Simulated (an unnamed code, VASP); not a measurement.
**BePd in two plane-wave programs**

Aim: how closely do two programs agree when they are given the same cell, functional and k mesh? The cell is taken from a series of runs on this material, whose earlier steps may have relaxed, scaled, displaced or heated it; both programs get it as it stands.

Method: plane waves, with VASP 6.6.1 beside it; BLYP, in the unnamed code.

### 1. Starting point

The structure is cubic, space group Pm-3m (No. 221). The conventional cell has a = 2.813 Å, b = 2.813 Å, c = 2.813 Å, α = 90.00°, β = 90.00°, γ = 90.00°. Be has 8 Pd at 2.44 Å nearest. Nearest to Pd lie 8 Be at 2.44 Å. Farther neighbours are not listed.

### 2. The unnamed code: relaxation of cell and atoms, BLYP

The unnamed code runs on its default PAW (the set named soft_2) files.

The relaxed volume is the usual yardstick between codes: in a stiff, nearly cubic crystal its relative difference is about their pressure difference at one cell divided by the bulk modulus.

Input file input.yaml:

```yaml
crystal:
  lattice:
    - [2.813, 0.0, 0.0]
    - [0.0, 2.813, 0.0]
    - [0.0, 0.0, 2.813]
  atoms:
    - { symbol: Be, position: [0.0, 0.0, 0.0] }
    - { symbol: Pd, position: [0.5, 0.5, 0.5] }
kpoints:
  mp_grid: { grid: [12, 12, 12] }
hamiltonian:
  xc: blyp
scf:
  occupations: { method: gaussian, width: 0.1 }
output:
  forces: true
  stress: true
  eigenvalues: true
  write_density: true
  write_potential: true
  elf: true
  volumetric_format: npy
relax:
  adjacent_minimum: "off"
  f_tol: 0.005
  max_steps: 60
  cell: { stress_tol: 0.03 }
```

On the command line:

```
$ dft run input.yaml --threads 4 --pin off --max-ram 8192MiB --backend cpu --events-out ev --progress --plain --runs-dir out
```

Numbers of over 12 decimals in the logs are rounded to 6 here.

The program printed:

```text
Engine: dft, aarch64-unknown-linux-gnu
Pseudopotentials: kind: paw
Pseudopotential: Be, paw, valence charge 2, recommended cutoff 420 eV (normal), Be.paw
Pseudopotential: Pd, paw, valence charge 18, recommended cutoff 420 eV (normal), Pd.paw
Functional definition: BLYP
  parameter beta = 0.0042
  parameter a = 0.04918
  parameter b = 0.132
  parameter c = 0.2533
  parameter d = 0.349
  exchange = b88_x(beta = beta)
  correlation = lyp_c(a = a, b = b, c = c, d = d)
Crystal: 2 atoms, lattice volume = 22.259 Å³
Basis set: ecut = 420 eV, 461 PW (Γ), exchange–correlation on 40×40×40 points (8 copies of the dense FFT grid, shifted against one another)
Bands: 14, of which v1, the nominal top of the filled ones, is band 10 counted from 1 (9 counted from 0)
Symmetry: 48 space group operations
Space group: Pm-3m (ITA 221), of the structure as read, at distance tolerance 2.8e-5 Å
k-points: 84 of 1728
Non-local potential: Be, projectors of the file, l = 0: 2, l = 1: 2, l = 2: 1
Non-local potential: Pd, projectors of the file, l = 0: 2, l = 1: 2, l = 2: 2, l = 3: 1
PAW form: soft (Blöchl's): semilocal exchange-correlation on the pseudo side does not see the compensation charge
PAW frozen core: Be, regenerated for the run's functional, and the local potential with it (the file was generated under x = pbe(κ = 0.804, μ = 0.219515), c = pbe(β = 0.066725))
PAW frozen core: Pd, regenerated for the run's functional, and the local potential with it (the file was generated under x = pbe(κ = 0.804, μ = 0.219515), c = pbe(β = 0.066725))
PAW one-centre angular grid: Be, 110 points (default); XC on 64 Gauss nodes
PAW one-centre angular grid: Pd, 590 points (default); XC on 64 Gauss nodes
Initial density: superposition of atomic densities (neutral atoms: chi_scale 0, normalization atom), corrected by the library's trained network
Initial wavefunctions: pseudopotential atomic-orbital guess
Functional: x = b88, c = lyp
SCF iter   1: F=—  HF=-7081.498273 eV  |F-HF|=—  |Δ(HF+E_count)|=         —  Δρ=1.25e-2  dr2=3.89e-2  ethr=1.77e-3  ⟨swp⟩=5.0  Hψ=6696  notcnv=0
preconditioner: auto → none  [metal: Δε(μ)=0.024 eV  Ē_g=10.850 eV  σ=0.100 eV  W_gap=0.13  n_scr=6 (ndim 8)  ℏωp=27.3 eV  f_vac=0.000  D(μ)=0.75/eV (n_scr^D=6)  sad-step TF]
SCF iter   2: F=—  HF=-7081.493764 eV  |F-HF|=—  |Δ(HF+E_count)|=   4.51e-3  Δρ=6.89e-3  dr2=1.31e-2  ethr=1.94e-4  ⟨swp⟩=1.0  Hψ=1848  notcnv=0
SCF iter   3: F=—  HF=-7081.491741 eV  |F-HF|=—  |Δ(HF+E_count)|=   2.02e-3  Δρ=1.13e-3  dr2=3.46e-4  ethr=6.53e-5  ⟨swp⟩=1.4  Hψ=1299  notcnv=0
SCF iter   4: F=—  HF=-7081.491682 eV  |F-HF|=—  |Δ(HF+E_count)|=   6.00e-5  Δρ=1.65e-4  dr2=9.83e-7  ethr=1.73e-6  ⟨swp⟩=2.4  Hψ=1616  notcnv=0
SCF iter   5: F=—  HF=-7081.491647 eV  |F-HF|=—  |Δ(HF+E_count)|=   3.48e-5  Δρ=1.12e-5  dr2=2.09e-8  ethr=4.91e-9  ⟨swp⟩=2.2  Hψ=1761  notcnv=0
SCF iter   6: F=-7081.491647 eV  HF=-7081.491647 eV  |F-HF|=2.28e-10  |Δ(HF+E_count)|=   1.52e-9  Δρ=1.24e-6  dr2=4.26e-10  ethr=1.04e-10  ⟨swp⟩=4.9  Hψ=5903  notcnv=0
SCF 1 converged in 6 iterations: F = -7081.491647 eV  dr2 = 4.26e-10
  greatest PAW one-centre occupation: 0.998 electrons in one spin orbital (limit 2), on the Pd atom at site 1 (counted from 0), in its partial waves of l = 0
relax step   1: F+E_penalty+E_count = -7081.49164670 eV  Δ(F+E_penalty+E_count) = +0.000e0 eV  max|allowed force component| = 2.886e-29 eV/Å  Δτ_max = 0.0000 Å  P = +10.088 GPa  Ω = 22.259 Å³  (6 SCF iters, dr2 threshold 1.00e-7 eV, accepted)
[...]
relax step   2: F+E_penalty+E_count = -7081.53001712 eV  Δ(F+E_penalty+E_count) = -3.837e-2 eV  max|allowed force component| = 2.054e-30 eV/Å  Δτ_max = 0.0000 Å  P = -0.999 GPa  Ω = 23.732 Å³  energy of the carried Pulay correction = -4.614e-4 eV  (6 SCF iters, dr2 threshold 2.00e-7 eV, accepted)
[...]
relax step   3: F+E_penalty+E_count = -7081.53054374 eV  Δ(F+E_penalty+E_count) = -5.266e-4 eV  max|allowed force component| = 4.142e-30 eV/Å  Δτ_max = 0.0000 Å  P = -0.098 GPa  Ω = 23.591 Å³  energy of the carried Pulay correction = -4.186e-4 eV  (6 SCF iters, dr2 threshold 2.00e-7 eV, accepted)
[...]
relax step   4: F+E_penalty+E_count = -7081.53055293 eV  Δ(F+E_penalty+E_count) = -9.196e-6 eV  max|allowed force component| = 4.207e-30 eV/Å  Δτ_max = 0.0000 Å  P = +0.001 GPa  Ω = 23.576 Å³  energy of the carried Pulay correction = -4.140e-4 eV  (6 SCF iters, accepted)
[...]
relax step   5: F+E_penalty+E_count = -7081.53097010 eV  Δ(F+E_penalty+E_count) = -4.172e-4 eV  max|allowed force component| = 1.068e-30 eV/Å  Δτ_max = 0.0000 Å  P = +0.008 GPa  Ω = 23.576 Å³  stress off target by 8.26e-3 GPa  SCF on the basis re-selected at this cell (its energy is not comparable with the rows above)  (6 SCF iters)
basis re-selected at this cell: Δ(F+E_penalty+E_count) = -4.172e-4 eV, ΔP = +0.007 GPa vs the last step (what re-selecting the basis moved, of the pressure what is left beyond the Pulay correction that the steps carried, after the strain that the cell walked since its last selection, with what the two solves' SCF thresholds leave and, on support functions, any second-order correction that the steps lacked; it is no m [...]
SCF converged after 6 iterations
Free energy (F): -7081.530970 eV
Harris-Foulkes:  -7081.530970 eV  (|F-HF|=1.82e-12)
Internal energy: -7081.527097 eV  (E = F + TS)
E sigma→0 (E₀):  -7081.529034 eV
Entropy (-TS):   -0.003873 eV (-1.937 meV/atom)
Fermi energy:    16.251064 eV
--- Per-component energies (eV) ---
  E_band       = -198.659202
  E_kinetic    = 533.433982
  E_local      = -2283.369786  (includes V_loc(G=0)·N_el)
  E_nonlocal   = 218.769820
  E_hartree    = 944.339335
  E_xc         = -185.093621
  E_vxc        = -227.989491  (∫ρ·V_xc dr)
  E_paw        = -3827.973205  (= ΣΔE_a)
  E_vpaw       = -328.182599  (= ΣTr[D̂ρ^β])
  E_aug_tail   = 0.000166  (compensation charges beyond the density's cutoff)
  E_ewald      = -2481.720540
  E_core_change = 0.086753  (= ΣΔE_core)
  E_smearing   = -0.003873  (= −TS)
  E_closure    = 0.000000  (closes the sum)
  Σ components = -7081.530970   (vs F -7081.530970, Δ=0.00e0)
--- Forces (eV/Å), atoms counted from 1 ---
  atom   1  Be     0.00000000     0.00000000    -0.00000000
  atom   2  Pd     0.00000000     0.00000000     0.00000000
  max |Σ_I F_I| component: 2.10e-30 eV/Å
--- Stress (GPa, compression-positive) ---
        0.008256       0.000000      -0.000000
        0.000000       0.008256      -0.000000
       -0.000000      -0.000000       0.008256
  P = ⅓ Tr σ = 0.0083 GPa (0.083 kbar)
--- Band table (eV; the first three rows and the last of 84) ---
  k-point 0: bands = [... 6 lower, 11.0660, 13.9701, 13.9701, 13.9701, 21.4122, 21.4122, 21.4122, 30.3739]
  k-point 1: bands = [... 6 lower, 11.1295, 13.8513, 13.8513, 13.9785, 20.9256, 21.6467, 21.6467, 30.1838]
  k-point 2: bands = [... 6 lower, 11.3048, 13.5514, 13.5514, 14.0017, 19.7844, 22.2927, 22.2927, 29.6832]
  k-point 83: bands = [... 6 lower, 10.2944, 15.0107, 15.0107, 20.6085, 21.8181, 21.8181, 21.8181, 22.6374]
--- Relaxed structure (4 steps of the walk, 4 accepted, 1 SCFs on fresh bases) ---
  F+E_penalty+E_count = -7081.53097010 eV   max|allowed force component| = 1.068e-30 eV/Å   (the final SCF, on the basis selected at the relaxed cell)
  cell:  # Å, volume = 23.5760 Å³
    - [2.867410, 0, 0]
    - [0, 2.867410, 0.0]
    - [0, 0.0, 2.867410]
  atoms:
    - { symbol: Be, position: [0, 0, 0] }
    - { symbol: Pd, position: [0.5, 0.5, 0.5] }
```

It took 2.2 s on 4 threads of Arm Neoverse V2, shared host; peak memory 0.32 GiB.

The column dr2 measures how far the density is from self-consistency, as an energy; F and HF (Harris–Foulkes) agree once it is small.

### 3. VASP: relaxation of cell and atoms, BLYP

The same cell, functional (in two slightly different forms), mesh and smearing now go to VASP, with its own data sets.

Lines of VASP's logs that name or quote its potential files are left out.

Input file INCAR:

```
SYSTEM = BePd
  PREC = Accurate
  ENCUT = 600
  EDIFF = 1E-7
  ISMEAR = 0
  SIGMA = 0.1
  LREAL = .False.
  LASPH = .True.
  NELM = 80
  ALGO = Normal
  ISIF = 3
  LWAVE = .False.
  LCHARG = .False.
  GGA = B5
  ALDAX = 1.0
  AGGAX = 1.0
  AGGAC = 1.0
  ALDAC = 0.0
  IBRION = 2
  NSW = 80
  EDIFFG = -0.005
```

Input file POSCAR:

```
BePd
1.0
    2.8130000000      0.0000000000      0.0000000000
    0.0000000000      2.8130000000      0.0000000000
    0.0000000000      0.0000000000      2.8130000000
Be Pd
1 1
Direct
    0.0000000000      0.0000000000      0.0000000000
    0.5000000000      0.5000000000      0.5000000000
```

Input file KPOINTS:

```
Automatic mesh
0
Gamma
  12 12 12
  0 0 0
```

Potentials, in the order of the species: Be and Pd (PBE family, release 64).

On the command line:

```
$ mpirun -np 1 vasp_std > vasp.out
```

The program printed:

```text
[banner, memory and clock lines left out]
POSCAR found type information on POSCAR BePd
 POSCAR found :  2 types and       2 ions
|                                                                             |
|                                                                             |
|     You enforced a specific xc type in the INCAR file but a different       |
|     [... a line on the potential file left out ...]
|     I HOPE YOU KNOW WHAT YOU ARE DOING!                                     |
|                                                                             |

 LDA part: xc-table for (Slater(with rela. corr.)+VWN5), standard interpolation
 POSCAR, INCAR and KPOINTS ok, starting setup
 FFT: planning ... GRIDC
 FFT: planning ... GRID_SOFT
 FFT: planning ... GRID
 WAVECAR not read
 entering main loop
N       E                     dE             d eps       ncg     rms          rms(c)
DAV:   1     0.540618363625E+02    0.54062E+02   -0.71328E+03  1688   0.129E+03
DAV:   2    -0.833503673795E+01   -0.62397E+02   -0.59307E+02  1782   0.225E+02
DAV:   3    -0.934272235057E+01   -0.10077E+01   -0.10038E+01  1992   0.323E+01
DAV:   4    -0.935022464919E+01   -0.75023E-02   -0.75011E-02  1866   0.293E+00
DAV:   5    -0.935035925299E+01   -0.13460E-03   -0.13460E-03  1972   0.423E-01    0.974E+00
DAV:   6    -0.861879188732E+01    0.73157E+00   -0.77262E+00  1708   0.248E+01    0.309E+00
DAV:   7    -0.851532083946E+01    0.10347E+00   -0.60472E-01  1698   0.784E+00    0.179E+00
DAV:   8    -0.850175503441E+01    0.13566E-01   -0.54494E-03  1844   0.769E-01    0.468E-01
DAV:   9    -0.850087552294E+01    0.87951E-03   -0.15439E-03  1784   0.325E-01    0.542E-02
DAV:  10    -0.850087566896E+01   -0.14602E-06   -0.54679E-05  1894   0.839E-02    0.275E-02
DAV:  11    -0.850086874743E+01    0.69215E-05   -0.34988E-06  1906   0.161E-02    0.342E-03
DAV:  12    -0.850086869014E+01    0.57296E-07   -0.10269E-07  1504   0.327E-03
   1 F= -.85008687E+01 E0= -.84986275E+01  d E =-.850087E+01
       N       E                     dE             d eps       ncg     rms          rms(c)
DAV:   1    -0.103901751385E+02   -0.18893E+01   -0.31012E+01  1712   0.629E+01    0.930E+00
DAV:   2    -0.865528889590E+01    0.17349E+01   -0.15455E+01  1684   0.361E+01    0.366E+00
DAV:   3    -0.853408097360E+01    0.12121E+00   -0.80531E-01  1696   0.800E+00    0.198E+00
DAV:   4    -0.852405503867E+01    0.10026E-01   -0.21487E-02  1848   0.133E+00    0.104E+00
DAV:   5    -0.852208020677E+01    0.19748E-02   -0.66681E-03  1754   0.545E-01    0.132E-01
DAV:   6    -0.852220010240E+01   -0.11990E-03   -0.14698E-04  1934   0.951E-02    0.311E-02
DAV:   7    -0.852221339405E+01   -0.13292E-04   -0.15153E-05  1876   0.309E-02    0.327E-03
DAV:   8    -0.852221375967E+01   -0.36562E-06   -0.43017E-07  1880   0.604E-03    0.650E-04
DAV:   9    -0.852221378342E+01   -0.23746E-07   -0.49643E-08   938   0.196E-03
   2 F= -.85222138E+01 E0= -.85204898E+01  d E =-.213451E-01
       N       E                     dE             d eps       ncg     rms          rms(c)
DAV:   1    -0.891902407608E+01   -0.39681E+00   -0.56798E+00  1710   0.263E+01    0.440E+00
DAV:   2    -0.860286009893E+01    0.31616E+00   -0.39516E+00  1682   0.178E+01    0.166E+00
DAV:   3    -0.854559475077E+01    0.57265E-01   -0.30542E-01  1682   0.524E+00    0.308E-01
DAV:   4    -0.854371314861E+01    0.18816E-02   -0.72294E-03  1742   0.596E-01    0.912E-02
DAV:   5    -0.854373733366E+01   -0.24185E-04   -0.70160E-04  1950   0.233E-01    0.337E-02
DAV:   6    -0.854377616297E+01   -0.38829E-04   -0.51729E-05  1800   0.698E-02    0.502E-03
DAV:   7    -0.854377603492E+01    0.12806E-06   -0.38780E-06  2090   0.175E-02    0.202E-03
DAV:   8    -0.854377598906E+01    0.45856E-07   -0.14692E-07  1438   0.380E-03
   3 F= -.85437760E+01 E0= -.85418601E+01  d E =-.429073E-01
[... lines that VASP prints between these steps are left out, but for these:]
 reached required accuracy - stopping structural energy minimisation
```

Parts of OUTCAR (step 3):

```text
 ion  position               nearest neighbor table
   1  0.000  0.000  0.000-   2 2.44   2 2.44   2 2.44   2 2.44   2 2.44   2 2.44   2 2.44   2 2.44

   2  0.500  0.500  0.500-   1 2.44   1 2.44   1 2.44   1 2.44   1 2.44   1 2.44   1 2.44   1 2.44

----------------------------------------------------------------------------------------

  volume of cell :      22.2592

  direct lattice vectors                    reciprocal lattice vectors
     2.813000000  0.000000000  0.000000000     0.355492357  0.000000000  0.000000000
     0.000000000  2.813000000  0.000000000     0.000000000  0.355492357  0.000000000
     0.000000000  0.000000000  2.813000000     0.000000000  0.000000000  0.355492357

 Following reciprocal coordinates:
            Coordinates               Weight
  0.000000  0.000000  0.000000      1.000000
  0.083333  0.000000  0.000000      6.000000
  0.166667  0.000000  0.000000      6.000000
  0.250000  0.000000  0.000000      6.000000
  0.333333  0.000000  0.000000      6.000000
  0.416667  0.000000  0.000000      6.000000
  0.500000  0.000000  0.000000      3.000000
  0.083333  0.083333  0.000000     12.000000
  0.166667  0.083333  0.000000     24.000000
  0.250000  0.083333  0.000000     24.000000
  0.333333  0.083333  0.000000     24.000000
  0.416667  0.083333  0.000000     24.000000
  0.500000  0.083333  0.000000     12.000000
  0.166667  0.166667  0.000000     12.000000
  0.250000  0.166667  0.000000     24.000000
  0.333333  0.166667  0.000000     24.000000
  0.416667  0.166667  0.000000     24.000000
  0.500000  0.166667  0.000000     12.000000
  0.250000  0.250000  0.000000     12.000000
  0.333333  0.250000  0.000000     24.000000
  0.416667  0.250000  0.000000     24.000000
  0.500000  0.250000  0.000000     12.000000
  0.333333  0.333333  0.000000     12.000000
  0.416667  0.333333  0.000000     24.000000
 [... further k-points ...]
   k-points           NKPTS =     84   k-points in BZ     NKDIM =     84   number of bands    NBANDS=     10
[...]
8      18.6769      0.00000
      9      18.6769      0.00000
     10      21.3891      0.00000

 k-point     7 :       0.5000    0.0000    0.0000
  band No.  band energies     occupation
      1       3.0688      2.00000
      2       4.8530      2.00000
      3       5.1990      2.00000
      4       5.9212      2.00000
      5       5.9212      2.00000
      6       7.4503      2.00000
      7       9.4905      1.88851
      8      19.1728      0.00000
      9      19.1728      0.00000
     10      21.2392      0.00000

 k-point     8 :       0.0833    0.0833    0.0000
  band No.  band energies     occupation
      1       0.7120      2.00000
      2       4.4976      2.00000
      3       4.5367      2.00000
      4       7.0833      2.00000
      5       7.1732      2.00000
      6       7.2584      2.00000
      7      14.3016      0.00000
      8      14.6901      0.00000
      9      15.2135      0.00000
     10      23.6621      0.00000

 k-point     9 :       0.1667    0.0833    0.0000
  band No.  band energies     occupation
      1       1.0787      2.00000
      2       4.5790      2.00000
      3       4.7079      2.00000
      4       6.7818      2.00000
      5       6.9093      2.00000
      6       7.2612      2.00000
      7      13.2671      0.00000
      8      15.1845      0.00000
      9      15.8261      0.00000
     10      23.3199      0.00000

 [... further k-points ...]

------------------------ aborting loop because EDIFF is reached ----------------------------------------

  FORCE on cell =-STRESS in cart. coord.  units (eV):
  Direction    XX          YY          ZZ          XY          YZ          ZX
  --------------------------------------------------------------------------------------
  augment    74.37355    74.37355    74.37355     0.00000     0.00000     0.00000
  -------------------------------------------------------------------------------------
  Total       -0.0041637     -0.0041637     -0.0041637     -0.0000000     -0.0000000      0.0000000
  in kB       -0.2822001     -0.2822001     -0.2822001     -0.0000000     -0.0000000      0.0000000
  external PRESSURE =      -0.2822001 kB  Pullay stress =       0.0000000 kB

 VOLUME and BASIS-vectors are now :
 -----------------------------------------------------------------------------
  energy-cutoff  :      600.00
  volume of cell :       23.64
      direct lattice vectors                 reciprocal lattice vectors
     2.869977213 -0.000000000 -0.000000000     0.348434822 -0.000000000  0.000000000
     0.000000000  2.869977213  0.000000000     0.000000000  0.348434822 -0.000000000
    -0.000000000  0.000000000  2.869977213     0.000000000 -0.000000000  0.348434822

 POSITION                                       TOTAL-FORCE (eV/Angst)
 -----------------------------------------------------------------------------------
      0.00000      0.00000      0.00000         0.000000     -0.000000      0.000000
      1.43499      1.43499      1.43499        -0.000000      0.000000      0.000000
 -----------------------------------------------------------------------------------
    total drift:                                0.000000     -0.000000     -0.000000

  FREE ENERGIE OF THE ION-ELECTRON SYSTEM (eV)
  ---------------------------------------------------
  free  energy   TOTEN  =        -8.5437759891 eV

  energy  without entropy=       -8.5399442477  energy(sigma->0) =       -8.54186012

 reached required accuracy - stopping structural energy minimisation

[... 15 further parts left out ...]
```

CONTCAR:

```
BePd
   1.00000000000000
     2.8699772129571164   -0.0000000000000000   -0.0000000000000000
     0.0000000000000000    2.8699772129571164    0.0000000000000000
    -0.0000000000000000    0.0000000000000000    2.8699772129571164
  Be              Pd
     1     1
Direct
     0.0000000000000000    0.0000000000000000    0.0000000000000000
     0.5000000000000000    0.5000000000000000    0.5000000000000000
```

### 4. Differences

Known differences besides the potentials themselves: the data sets hold 20 valence electrons in the unnamed code (on its default PAW (the set named soft_2) files) and 12 in VASP; the cutoff is 420 eV in the unnamed code and 600 eV in VASP; the unnamed code makes its cores anew for this functional, VASP keeps those of its PBE data sets; VASP's log shows a relativistic correction to its local exchange, the unnamed code's none; the unnamed code adds a Pulay correction to the stress that steers its cell, VASP none. Total energies have different zeros and are not compared.

Both answers:

```
                                         quantity  unnamed  VASP  difference
                                      volume (Å³)   23.58  23.64     -0.27 %
edge a after relaxation, in the typed setting (Å)   2.867  2.870     -0.09 %
```

### 5. Results

* difference in volume (relaxation of cell and atoms, BLYP): -0.27 %

In words: The difference in volume is -0.27 % (relaxation of cell and atoms, BLYP), within the 1.2 % picked in this series as the mark of a large difference, as far as the stopping tolerances let one tell. The data sets hold unlike numbers of valence electrons (20 in the unnamed code and 12 in VASP), so part of the differences may come from the potentials. Such differences can come from data sets, numerical settings and the points named under the comparisons, not from the functional's error against experiment.

[Lines on the potential files, build, host, timing and source positions are cut from VASP's logs without a mark.]

[Logs are printed without paths, hosts, clocks, repeated set-up lines and the standing remarks that a program may print on its own settings, such as how far it seeks lower states.]

[Hosts, paths, dates, database ids (printed as entryN), source tags and the programs' standing remarks are cut or masked in the printed files.]

[VASP runs that did not converge can be left out without a line of their own.]
